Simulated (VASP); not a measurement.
A run of VASP 6.6.1:

Contents of INCAR:

```
SYSTEM = YTl
AGGAC = 0.0
ALGO = Fast
EDIFF = 1E-7
ENCUT = 520
GGA = OR
ISIF = 2
ISMEAR = 1
LASPH = .True.
LCHARG = .False.
LREAL = .False.
LUSE_VDW = .True.
LWAVE = .False.
NELM = 100
PREC = Accurate
SIGMA = 0.1
```

File KPOINTS:

```
k-points
0
Gamma
  7 7 7
  0 0 0
```

The input POSCAR:

```
YTl
3.751
    1.000000000000      0.000000000000      0.000000000000
    0.000000000000      1.000000000000      0.000000000000
    0.000000000000      0.000000000000      1.000000000000
Tl Y
1 1
Direct
    0.0000000000      0.0000000000      0.0000000000
    0.5000000000      0.5000000000      0.5000000000
```

Potentials or basis: VASP PAW PBE potentials, release 64 (Tl_d, Y_sv).

The run is started by

```console
$ cat potpaw_PBE.64/Tl_d/POTCAR potpaw_PBE.64/Y_sv/POTCAR > POTCAR
$ mpirun -np 1 vasp_std > vasp.out
```

Hardware: 1 thread of Intel(R) Xeon(R) Platinum 8488C (Sapphire Rapids), on a shared host.

Problem. Estimate the wall time of this run.

Solution. It took 96 s on 1 thread of Intel(R) Xeon(R) Platinum 8488C (Sapphire Rapids), with other jobs on the host, peak memory 0.33 GiB. Counts: scf iterations 27, k points 20.
